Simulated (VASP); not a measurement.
# Band-edge properties of MgO, part 4 of 7

Wanted: where the band edges of MgO lie, how heavy the carriers are and how strain moves the gap. The start is a computed cell from the Materials Project.

VASP 6.6.1, plane waves and PAW; the level of theory is named at each step.

So far, least gap on mesh and path (eV): step 3 (bands on a dense mesh) 2.92; step 6 (k-mesh 10×10×10, points per path segment 16) 2.92.

**8. Bands of the strained cell, strain hydrostatic -0.5 %**

Level of this step: PBEsol; plane waves and PAW (Mg, O) (VASP).

The gap is read at the strained, relaxed geometry.

File INCAR:

```
SYSTEM = MgO
PREC = Accurate
ENCUT = 520
EDIFF = 1E-06
NELM = 100
ISMEAR = 0
SIGMA = 0.02
LREAL = .FALSE.
ALGO = Normal
GGA = PS
NBANDS = 16
LORBIT = 11
LWAVE = .FALSE.
LCHARG = .FALSE.
KPAR = 4
ISIF = 2
```

File POSCAR:

```
MgO
1.0
    2.9233308472      0.0000000000      0.0000000000
   -1.4616654236      2.5316787771      0.0000000000
    0.0000000000      0.0000000000      2.6662816000
Mg O
1 1
Direct
    0.0000000000      0.0000000000      0.0000000000
    0.3333333330      0.6666666670      0.5000000000
```

File KPOINTS:

```
Automatic mesh
0
Gamma
10 10 10
0 0 0
```

File KPOINTS_OPT:

```
Line mode
16
Line-mode
Reciprocal
  0.00000000   0.00000000   0.00000000 GAMMA
  0.50000000   0.00000000   0.00000000 M

  0.50000000   0.00000000   0.00000000 M
  0.33333333   0.33333333   0.00000000 K

  0.33333333   0.33333333   0.00000000 K
  0.00000000   0.00000000   0.00000000 GAMMA

  0.00000000   0.00000000   0.00000000 GAMMA
  0.00000000   0.00000000   0.50000000 A

  0.00000000   0.00000000   0.50000000 A
  0.50000000   0.00000000   0.50000000 L

  0.50000000   0.00000000   0.50000000 L
  0.33333333   0.33333333   0.50000000 H

  0.33333333   0.33333333   0.50000000 H
  0.00000000   0.00000000   0.50000000 A

  0.50000000   0.00000000   0.50000000 L
  0.50000000   0.00000000   0.00000000 M

  0.33333333   0.33333333   0.00000000 K
  0.33333333   0.33333333   0.50000000 H
```

The projector-augmented-wave data sets are Mg and O (PBE family, release 64).

Started as:

```console
mpirun -np 4 vasp_std
```

What it wrote:

```text
[... set-up lines as in an earlier step ...]
 entering main loop
       N       E                     dE             d eps       ncg     rms          rms(c)
DAV:   1     0.156774746343E+02    0.15677E+02   -0.42889E+03  3016   0.444E+02
DAV:   2    -0.127986478327E+02   -0.28476E+02   -0.27644E+02  3616   0.113E+02
DAV:   3    -0.133894581252E+02   -0.59081E+00   -0.59055E+00  3304   0.132E+01
DAV:   4    -0.133908735878E+02   -0.14155E-02   -0.14154E-02  3544   0.714E-01
DAV:   5    -0.133908778552E+02   -0.42674E-05   -0.42674E-05  3320   0.370E-02    0.683E+00
DAV:   6    -0.118865443930E+02    0.15043E+01   -0.75898E+00  3016   0.107E+01    0.229E+00
DAV:   7    -0.118475690410E+02    0.38975E-01   -0.70675E-02  3352   0.165E+00    0.137E+00
DAV:   8    -0.118234430318E+02    0.24126E-01   -0.40728E-02  3144   0.147E+00    0.330E-01
DAV:   9    -0.118226768695E+02    0.76616E-03   -0.90940E-04  3448   0.157E-01    0.185E-01
DAV:  10    -0.118224955582E+02    0.18131E-03   -0.53636E-04  3248   0.142E-01    0.118E-02
DAV:  11    -0.118224962103E+02   -0.65212E-06   -0.15028E-05  3368   0.173E-02    0.313E-03
DAV:  12    -0.118224970601E+02   -0.84971E-06   -0.37655E-07  2232   0.374E-03
   1 F= -.11822497E+02 E0= -.11822497E+02  d E =-.221525E-43
 Start KPOINTS_OPT (optional k-point list driver)
k-point batch [1-84\144]
       N       E                     dE             ncg
DAV:   1     0.909956979832E+03   -0.19193E+05     2968
DAV:   2    -0.143987681223E+04   -0.23498E+04     3632
DAV:   3    -0.149288935647E+04   -0.53013E+02     3232
DAV:   4    -0.149301143543E+04   -0.12208E+00     3528
DAV:   5    -0.149301183220E+04   -0.39677E-03     3304
DAV:   6    -0.149301183382E+04   -0.16181E-05     3384
DAV:   7    -0.149301183383E+04   -0.15585E-07     2568
k-point batch [85-144\144]
       N       E                     dE             ncg
DAV:   1     0.831731792118E+04   -0.22904E+05     2136
DAV:   2     0.672482303353E+04   -0.15925E+04     2632
DAV:   3     0.669509299014E+04   -0.29730E+02     2352
DAV:   4     0.669502544778E+04   -0.67542E-01     2456
DAV:   5     0.669502523050E+04   -0.21729E-03     2504
DAV:   6     0.669502522967E+04   -0.82449E-06     2256
```

Elapsed: 4.2 s, on 4 MPI ranks of Intel Xeon 6975P-C (Granite Rapids), shared host; peak memory 0.64 GiB.

OUTCAR, selected parts (step 8):

```text
   NELECT =       8.0000    total number of electrons

 E-fermi :   3.4825

 k-point     1 :       0.0000    0.0000    0.0000
  band No.  band energies     occupation
      1     -14.1541      2.00000
      2       2.6795      2.00000
      3       2.6795      2.00000
      4       2.8896      2.00000
      5       6.3308      0.00000
      6      15.0399      0.00000
      7      18.8720      0.00000
      8      18.8720      0.00000
      9      23.1167      0.00000
    ...

  Total       -0.2979314     -0.2979314     -0.2667666      0.0000000     -0.0000000      0.0000000
  in kB      -24.1899097    -24.1899097    -21.6595514      0.0000000     -0.0000000      0.0000000
  external PRESSURE =     -23.3464569 kB  Pullay stress =       0.0000000 kB

 POSITION                                       TOTAL-FORCE (eV/Angst)
 -----------------------------------------------------------------------------------
      0.00000      0.00000      0.00000        -0.000000      0.000000      0.000000
     -0.00000      1.68779      1.33314         0.000000     -0.000000      0.000000
 -----------------------------------------------------------------------------------
    total drift:                                0.000002     -0.000001     -0.000000

  FREE ENERGIE OF THE ION-ELECTRON SYSTEM (eV)
  ---------------------------------------------------
  free  energy   TOTEN  =       -11.8224970601 eV

  energy  without entropy=      -11.8224970601  energy(sigma->0) =      -11.82249706

[... 9 parts as in an earlier step ...]

[... 8 further parts left out ...]
```

Numbers from this step:

- bands: 16
- Fermi energy: 3.482 eV
- pressure: -2.335 GPa
- least gap on mesh and path: 3.032 eV
- least direct gap on mesh and path: 3.441 eV
- valence top at k: 0.3333, 0.3333, 0

Electronic bands along the path, in eV, zero at the valence-band top; v1 is the highest filled band, c1 the lowest empty one:

```
          point     v3     v2     v1    c1     c2
              Γ  -0.62  -0.62  -0.41  3.03  11.74
0.47 of the way  -3.02  -0.96  -0.25  5.21  11.11
              M  -5.01  -1.35  -0.05  6.54  10.64
0.47 of the way  -4.73  -2.22  -0.03  7.43  10.71
              K  -3.79  -3.78   0.00  8.41  11.39
0.47 of the way  -3.68  -1.57  -0.17  6.25  10.65
              Γ  -0.62  -0.62  -0.41  3.03  11.74
0.53 of the way  -3.64  -0.34  -0.34  5.53  11.51
              A  -5.48  -0.10  -0.10  8.29   9.05
0.47 of the way  -4.82  -1.79  -0.45  7.57  10.28
              L  -3.81  -3.45  -0.85  5.74  11.37
0.53 of the way  -3.71  -3.18  -1.58  6.01  11.73
              H  -3.60  -2.56  -2.55  6.24  10.59
0.47 of the way  -4.42  -2.33  -0.91  6.94  11.43
              A  -5.48  -0.10  -0.10  8.29   9.05
      jump to L  -3.81  -3.45  -0.85  5.74  11.37
0.47 of the way  -4.24  -2.33  -1.08  6.85  10.08
              M  -5.01  -1.35  -0.05  6.54  10.64
      jump to K  -3.79  -3.78   0.00  8.41  11.39
0.53 of the way  -3.17  -3.15  -2.17  7.42  11.37
              H  -3.60  -2.56  -2.55  6.24  10.59
```

Of the projections kept (Mg, O), the largest for each band there; the rest of the weight can lie on other orbitals:

```
point      v3      v2      v1       c1       c2
    Γ  O 0.96  O 0.96  O 0.96  Mg 0.51  Mg 0.99
    M  O 0.79  O 0.94  O 0.98  Mg 0.64   O 0.61
    K  O 0.87  O 0.80  O 0.98   O 0.73   O 0.55
    Γ  O 0.96  O 0.96  O 0.96  Mg 0.51  Mg 0.99
    A  O 0.76  O 0.99  O 0.99  Mg 0.54   O 0.70
    L  O 0.87  O 0.89  O 0.97  Mg 0.97  Mg 0.78
```

The electronic bands as a text plot (rows in eV, shown from -5.5 to 8.8 only):

```
    8.5 |          +              ++              ++       +
    7.9 |         + +            +  +            +          ++
    7.3 |        +   +          +    +          +             +
    6.7 |     +++     +               +        +      +++++    +
    6.1 |    +         +       +       + ++++++      +          +
    5.5 |   +           +               +           +
    4.9 |  +                  +
    4.3 |                +   +
    3.7 | +               + +
    3.1 |+                 +
    2.5 |
    1.9 |
    1.3 |
    0.8 |
    0.2 |     *********          **                *      *
   -0.4 |*****         ********** *****         ****     * **
   -1.0 | *****         *** *      *   ***     * *  ******
   -1.6 |      **     **            *     *   *           *  *
   -2.2 |        *   *   *   *       *     * *  *      *
   -2.8 |  *      *     *             *    *****      *       ***
   -3.4 |   *       *  *      *        *******      **      **  *
   -4.0 |    *     ****                ****   **    * *    *
   -4.6 |     *  **            *     **         *      **
   -5.2 |      **               *****            ***     **
         Γ     M   K       Γ     A      L   H      A|L   M|K    H
```

On this path the gap is indirect, 3.03 eV, with the valence top at K and the conduction bottom at Γ. The least direct gap is 3.44 eV.

**9. Strained cell, atoms relaxed, strain hydrostatic 0.5 %**

Changes to INCAR since step 8:

```diff
@@ -10,3 +10,3 @@
 GGA = PS
-NBANDS = 16
+NBANDS = 10
 LORBIT = 11
@@ -15,2 +15,5 @@
 KPAR = 4
+IBRION = 2
+NSW = 30
 ISIF = 2
+EDIFFG = -0.003
```

File POSCAR:

```
MgO
1.0
    2.9527110568      0.0000000000      0.0000000000
   -1.4763555284      2.5571227849      0.0000000000
    0.0000000000      0.0000000000      2.6930784000
Mg O
1 1
Direct
    0.0000000000      0.0000000000      0.0000000000
    0.3333333330      0.6666666670      0.5000000000
```

KPOINTS is that of step 8.

Started as:

```console
mpirun -np 4 vasp_std
```

What it wrote:

```text
[... set-up lines as in an earlier step ...]
 entering main loop
       N       E                     dE             d eps       ncg     rms          rms(c)
DAV:   1     0.137899327661E+02    0.13790E+02   -0.46910E+03  1936   0.710E+02
DAV:   2    -0.127152676209E+02   -0.26505E+02   -0.25593E+02  1898   0.136E+02
DAV:   3    -0.133692458819E+02   -0.65398E+00   -0.65351E+00  2024   0.199E+01
DAV:   4    -0.133708096886E+02   -0.15638E-02   -0.15638E-02  1868   0.111E+00
[...]
DAV:  10    -0.118069504328E+02    0.17153E-03   -0.76621E-04  1774   0.235E-01    0.147E-02
DAV:  11    -0.118069495600E+02    0.87279E-06   -0.11116E-05  1816   0.222E-02    0.611E-03
DAV:  12    -0.118069504363E+02   -0.87631E-06   -0.63513E-07   998   0.698E-03
   1 F= -.11806950E+02 E0= -.11806950E+02  d E =-.118070E+02
[...]
reached required accuracy - stopping structural energy minimisation
```

It took 2.2 s on 4 MPI ranks; peak memory 0.57 GiB; 6.2 s of CPU time.

From OUTCAR (step 9):

```text
  Total       -0.7589495     -0.7589495     -0.8551816      0.0000000      0.0000000      0.0000000
  in kB      -59.8001013    -59.8001012    -67.3825451      0.0000000      0.0000000      0.0000000
  external PRESSURE =     -62.3275825 kB  Pullay stress =       0.0000000 kB

 POSITION                                       TOTAL-FORCE (eV/Angst)
 -----------------------------------------------------------------------------------
      0.00000      0.00000      0.00000        -0.000000      0.000000      0.000000
     -0.00000      1.70475      1.34654         0.000000      0.000000      0.000000
 -----------------------------------------------------------------------------------
    total drift:                                0.000002     -0.000001     -0.000000

  FREE ENERGIE OF THE ION-ELECTRON SYSTEM (eV)
  ---------------------------------------------------
  free  energy   TOTEN  =       -11.8069504363 eV

  energy  without entropy=      -11.8069504363  energy(sigma->0) =      -11.80695044

[... 2 parts as in an earlier step ...]

[... 2 further parts left out ...]
[key lines of the parts left out:]
E-fermi :   3.2367
```

The forces vanish from the start, and no atom moves.

**10. Bands of the strained cell, strain hydrostatic 0.5 %**

Changes to INCAR since step 9:

```diff
@@ -10,3 +10,3 @@
 GGA = PS
-NBANDS = 10
+NBANDS = 16
 LORBIT = 11
@@ -15,5 +15,2 @@
 KPAR = 4
-IBRION = 2
-NSW = 30
 ISIF = 2
-EDIFFG = -0.003
```

POSCAR is that of step 9.

KPOINTS is that of step 9.

KPOINTS_OPT is that of step 8.

Started as:

```console
mpirun -np 4 vasp_std
```

What it wrote:

```text
[... set-up lines as in an earlier step ...]
 entering main loop
       N       E                     dE             d eps       ncg     rms          rms(c)
DAV:   1     0.161208017758E+02    0.16121E+02   -0.41984E+03  3016   0.442E+02
DAV:   2    -0.127423045750E+02   -0.28863E+02   -0.28098E+02  3624   0.113E+02
DAV:   3    -0.133693762693E+02   -0.62707E+00   -0.62684E+00  3304   0.133E+01
DAV:   4    -0.133708107174E+02   -0.14344E-02   -0.14344E-02  3544   0.723E-01
[...]
DAV:  10    -0.118069490995E+02    0.22137E-03   -0.61045E-04  3232   0.152E-01    0.129E-02
DAV:  11    -0.118069495375E+02   -0.43802E-06   -0.17373E-05  3344   0.182E-02    0.338E-03
DAV:  12    -0.118069505044E+02   -0.96685E-06   -0.46936E-07  2400   0.402E-03
   1 F= -.11806951E+02 E0= -.11806951E+02  d E =-.782816E-77
 Start KPOINTS_OPT (optional k-point list driver)
k-point batch [1-84\144]
       N       E                     dE             ncg
DAV:   1     0.778283318684E+03   -0.19864E+05     2960
DAV:   2    -0.154780943135E+04   -0.23261E+04     3544
DAV:   3    -0.160081501328E+04   -0.53006E+02     3232
DAV:   4    -0.160094444243E+04   -0.12943E+00     3488
DAV:   5    -0.160094488082E+04   -0.43839E-03     3288
DAV:   6    -0.160094488266E+04   -0.18479E-05     3384
DAV:   7    -0.160094488269E+04   -0.21664E-07     2520
k-point batch [85-144\144]
       N       E                     dE             ncg
DAV:   1     0.846048187163E+04   -0.22444E+05     2120
DAV:   2     0.686978593293E+04   -0.15907E+04     2712
DAV:   3     0.683802622609E+04   -0.31760E+02     2360
DAV:   4     0.683795017620E+04   -0.76050E-01     2560
DAV:   5     0.683794992165E+04   -0.25455E-03     2328
DAV:   6     0.683794992066E+04   -0.98659E-06     2344
```

Elapsed: 4.6 s, on 4 MPI ranks; peak memory 0.64 GiB; 15 s of CPU time.

OUTCAR, selected parts (step 10):

```text
  Total       -0.7607160     -0.7607160     -0.8571141      0.0000000      0.0000000      0.0000000
  in kB      -59.9392918    -59.9392918    -67.5348155      0.0000000      0.0000000      0.0000000
  external PRESSURE =     -62.4711330 kB  Pullay stress =       0.0000000 kB

 POSITION                                       TOTAL-FORCE (eV/Angst)
 -----------------------------------------------------------------------------------
      0.00000      0.00000      0.00000         0.000000      0.000000      0.000000
     -0.00000      1.70475      1.34654        -0.000000      0.000000      0.000000
 -----------------------------------------------------------------------------------
    total drift:                                0.000002     -0.000001     -0.000000

  FREE ENERGIE OF THE ION-ELECTRON SYSTEM (eV)
  ---------------------------------------------------
  free  energy   TOTEN  =       -11.8069505044 eV

  energy  without entropy=      -11.8069505044  energy(sigma->0) =      -11.80695050

[... 2 parts as in an earlier step ...]

[... 1 further part left out ...]
[key lines of the parts left out:]
E-fermi :   3.3244
```

Electronic bands along the path, in eV, zero at the valence-band top; v1 is the highest filled band, c1 the lowest empty one:

```
          point     v3     v2     v1    c1     c2
              Γ  -0.60  -0.60  -0.40  2.81  11.64
0.53 of the way  -3.35  -1.01  -0.21  5.35  10.64
              M  -4.87  -1.31  -0.05  6.39  10.30
0.53 of the way  -4.51  -2.35  -0.02  7.47  10.40
              K  -3.68  -3.67   0.00  8.26  11.04
0.53 of the way  -3.24  -1.28  -0.21  5.55  10.67
              Γ  -0.60  -0.60  -0.40  2.81  11.64
0.47 of the way  -3.10  -0.38  -0.38  4.91  11.51
              A  -5.34  -0.09  -0.09  8.03   8.81
0.53 of the way  -4.52  -2.06  -0.51  7.08  10.37
              L  -3.70  -3.34  -0.82  5.65  11.17
0.53 of the way  -3.60  -3.08  -1.52  5.92  11.43
              H  -3.49  -2.49  -2.45  6.17  10.29
0.47 of the way  -4.30  -2.26  -0.88  6.82  11.13
              A  -5.34  -0.09  -0.09  8.03   8.81
      jump to L  -3.70  -3.34  -0.82  5.65  11.17
0.47 of the way  -4.12  -2.26  -1.05  6.75   9.80
              M  -4.87  -1.31  -0.05  6.39  10.30
      jump to K  -3.68  -3.67   0.00  8.26  11.04
0.47 of the way  -3.19  -3.18  -1.75  7.52  11.07
              H  -3.49  -2.49  -2.45  6.17  10.29
```

Of the projections kept (Mg, O), the largest for each band there; the rest of the weight can lie on other orbitals:

```
point      v3      v2      v1       c1       c2
    Γ  O 0.97  O 0.97  O 0.96  Mg 0.51  Mg 0.99
    M  O 0.79  O 0.95  O 0.98  Mg 0.64   O 0.61
    K  O 0.80  O 0.88  O 0.98   O 0.74   O 0.55
    Γ  O 0.97  O 0.97  O 0.96  Mg 0.51  Mg 0.99
    A  O 0.76  O 0.99  O 0.99  Mg 0.54   O 0.70
    L  O 0.88  O 0.89  O 0.97  Mg 0.97  Mg 0.77
```

The electronic bands as a text plot (rows in eV, shown from -5.3 to 8.5 only):

```
    8.2 |         +++             ++              ++       ++
    7.6 |            +           +  +            +           +
    7.1 |        +              +    +          +      +      +
    6.5 |     +++     +               +       ++      + +++    +
    5.9 |    +         +       +       +++++++      ++          +
    5.3 |   +           +
    4.8 |  +                  +
    4.2 |                +   +
    3.6 | +                 +
    3.0 |+                ++
    2.4 |
    1.9 |
    1.3 |
    0.7 |
    0.1 |    **********         ***                *      *
   -0.4 |****          *********  *****         ****     * **
   -1.0 | *****         *** *      *   ***     * *  ******
   -1.6 |      **     **            *     *   *           *  *
   -2.2 |        *   *   *   *       *     ***  *      *      *
   -2.7 |  *      *     *             *    *****      *       ***
   -3.3 |   *       *  *      *        *******      **      **  *
   -3.9 |    *     ****               ****    **    * *    *
   -4.5 |     *  **            *     *          *      ***
   -5.0 |      **               *****            ***      *
         Γ     M   K       Γ     A      L   H      A|L   M|K    H
```

The path shows an indirect gap of 2.81 eV (valence top at K, conduction bottom at Γ). The least direct gap is 3.21 eV.

**11. Strained cell, atoms relaxed, strain along x -0.5 %**

Changes to INCAR since step 10:

```diff
@@ -10,3 +10,3 @@
 GGA = PS
-NBANDS = 16
+NBANDS = 10
 LORBIT = 11
@@ -15,2 +15,5 @@
 KPAR = 4
+IBRION = 2
+NSW = 30
 ISIF = 2
+EDIFFG = -0.003
```

File POSCAR:

```
MgO
1.0
    2.9233308472      0.0000000000      0.0000000000
   -1.4616654236      2.5444007810      0.0000000000
    0.0000000000      0.0000000000      2.6796800000
Mg O
1 1
Direct
    0.0000000000      0.0000000000      0.0000000000
    0.3333333330      0.6666666670      0.5000000000
```

KPOINTS is that of step 10.

Started as:

```console
mpirun -np 4 vasp_std
```

What it wrote:

```text
[... set-up lines as in an earlier step ...]
 entering main loop
       N       E                     dE             d eps       ncg     rms          rms(c)
DAV:   1     0.141405424187E+02    0.14141E+02   -0.46067E+03  4304   0.709E+02
DAV:   2    -0.127814704010E+02   -0.26922E+02   -0.26151E+02  4152   0.139E+02
DAV:   3    -0.133831753529E+02   -0.60170E+00   -0.60127E+00  4452   0.192E+01
DAV:   4    -0.133846187137E+02   -0.14434E-02   -0.14433E-02  4114   0.105E+00
[...]
DAV:  10    -0.118186479074E+02    0.16248E-03   -0.75202E-04  3934   0.230E-01    0.138E-02
DAV:  11    -0.118186470764E+02    0.83103E-06   -0.10988E-05  4060   0.228E-02    0.577E-03
DAV:  12    -0.118186477432E+02   -0.66678E-06   -0.54182E-07  2166   0.665E-03
   1 F= -.11818648E+02 E0= -.11818648E+02  d E =-.118186E+02
[...]
reached required accuracy - stopping structural energy minimisation
```

Elapsed: 3.6 s, on 4 MPI ranks; peak memory 0.65 GiB; 12 s of CPU time.

From OUTCAR (step 11):

```text
  Total       -0.3319161     -0.4800816     -0.5837948      0.0000000      0.0000000      0.0000000
  in kB      -26.6804071    -38.5903953    -46.9271748      0.0000000      0.0000000      0.0000000
  external PRESSURE =     -37.3993257 kB  Pullay stress =       0.0000000 kB

 POSITION                                       TOTAL-FORCE (eV/Angst)
 -----------------------------------------------------------------------------------
      0.00000      0.00000      0.00000         0.000000     -0.000088      0.000000
     -0.00000      1.69627      1.33984        -0.000000      0.000088      0.000000
 -----------------------------------------------------------------------------------
    total drift:                                0.000002     -0.000014     -0.000000

  FREE ENERGIE OF THE ION-ELECTRON SYSTEM (eV)
  ---------------------------------------------------
  free  energy   TOTEN  =       -11.8186477432 eV

  energy  without entropy=      -11.8186477432  energy(sigma->0) =      -11.81864774

[... 1 part as in an earlier step ...]

[... 3 further parts left out ...]
[key lines of the parts left out:]
E-fermi :   3.3393
```

The run keeps the 4 symmetry operations of its start, so it cannot find a distortion of lower symmetry.

No atom moved by 0.005 Å in the relaxation.

(Continued in part 5 of 7.)

[Lines on the potential files, build, host, timing and source positions are cut from VASP's logs without a mark.]

[Logs are printed without paths, hosts, clocks, repeated set-up lines and the standing remarks that a program may print on its own settings, such as how far it seeks lower states.]

[Hosts, paths, dates, database ids (printed as entryN), source tags and the programs' standing remarks are cut or masked in the printed files.]

[In band tables of VASP the shares of atoms and orbitals are scaled to a sum of 1 inside the atoms' spheres.]
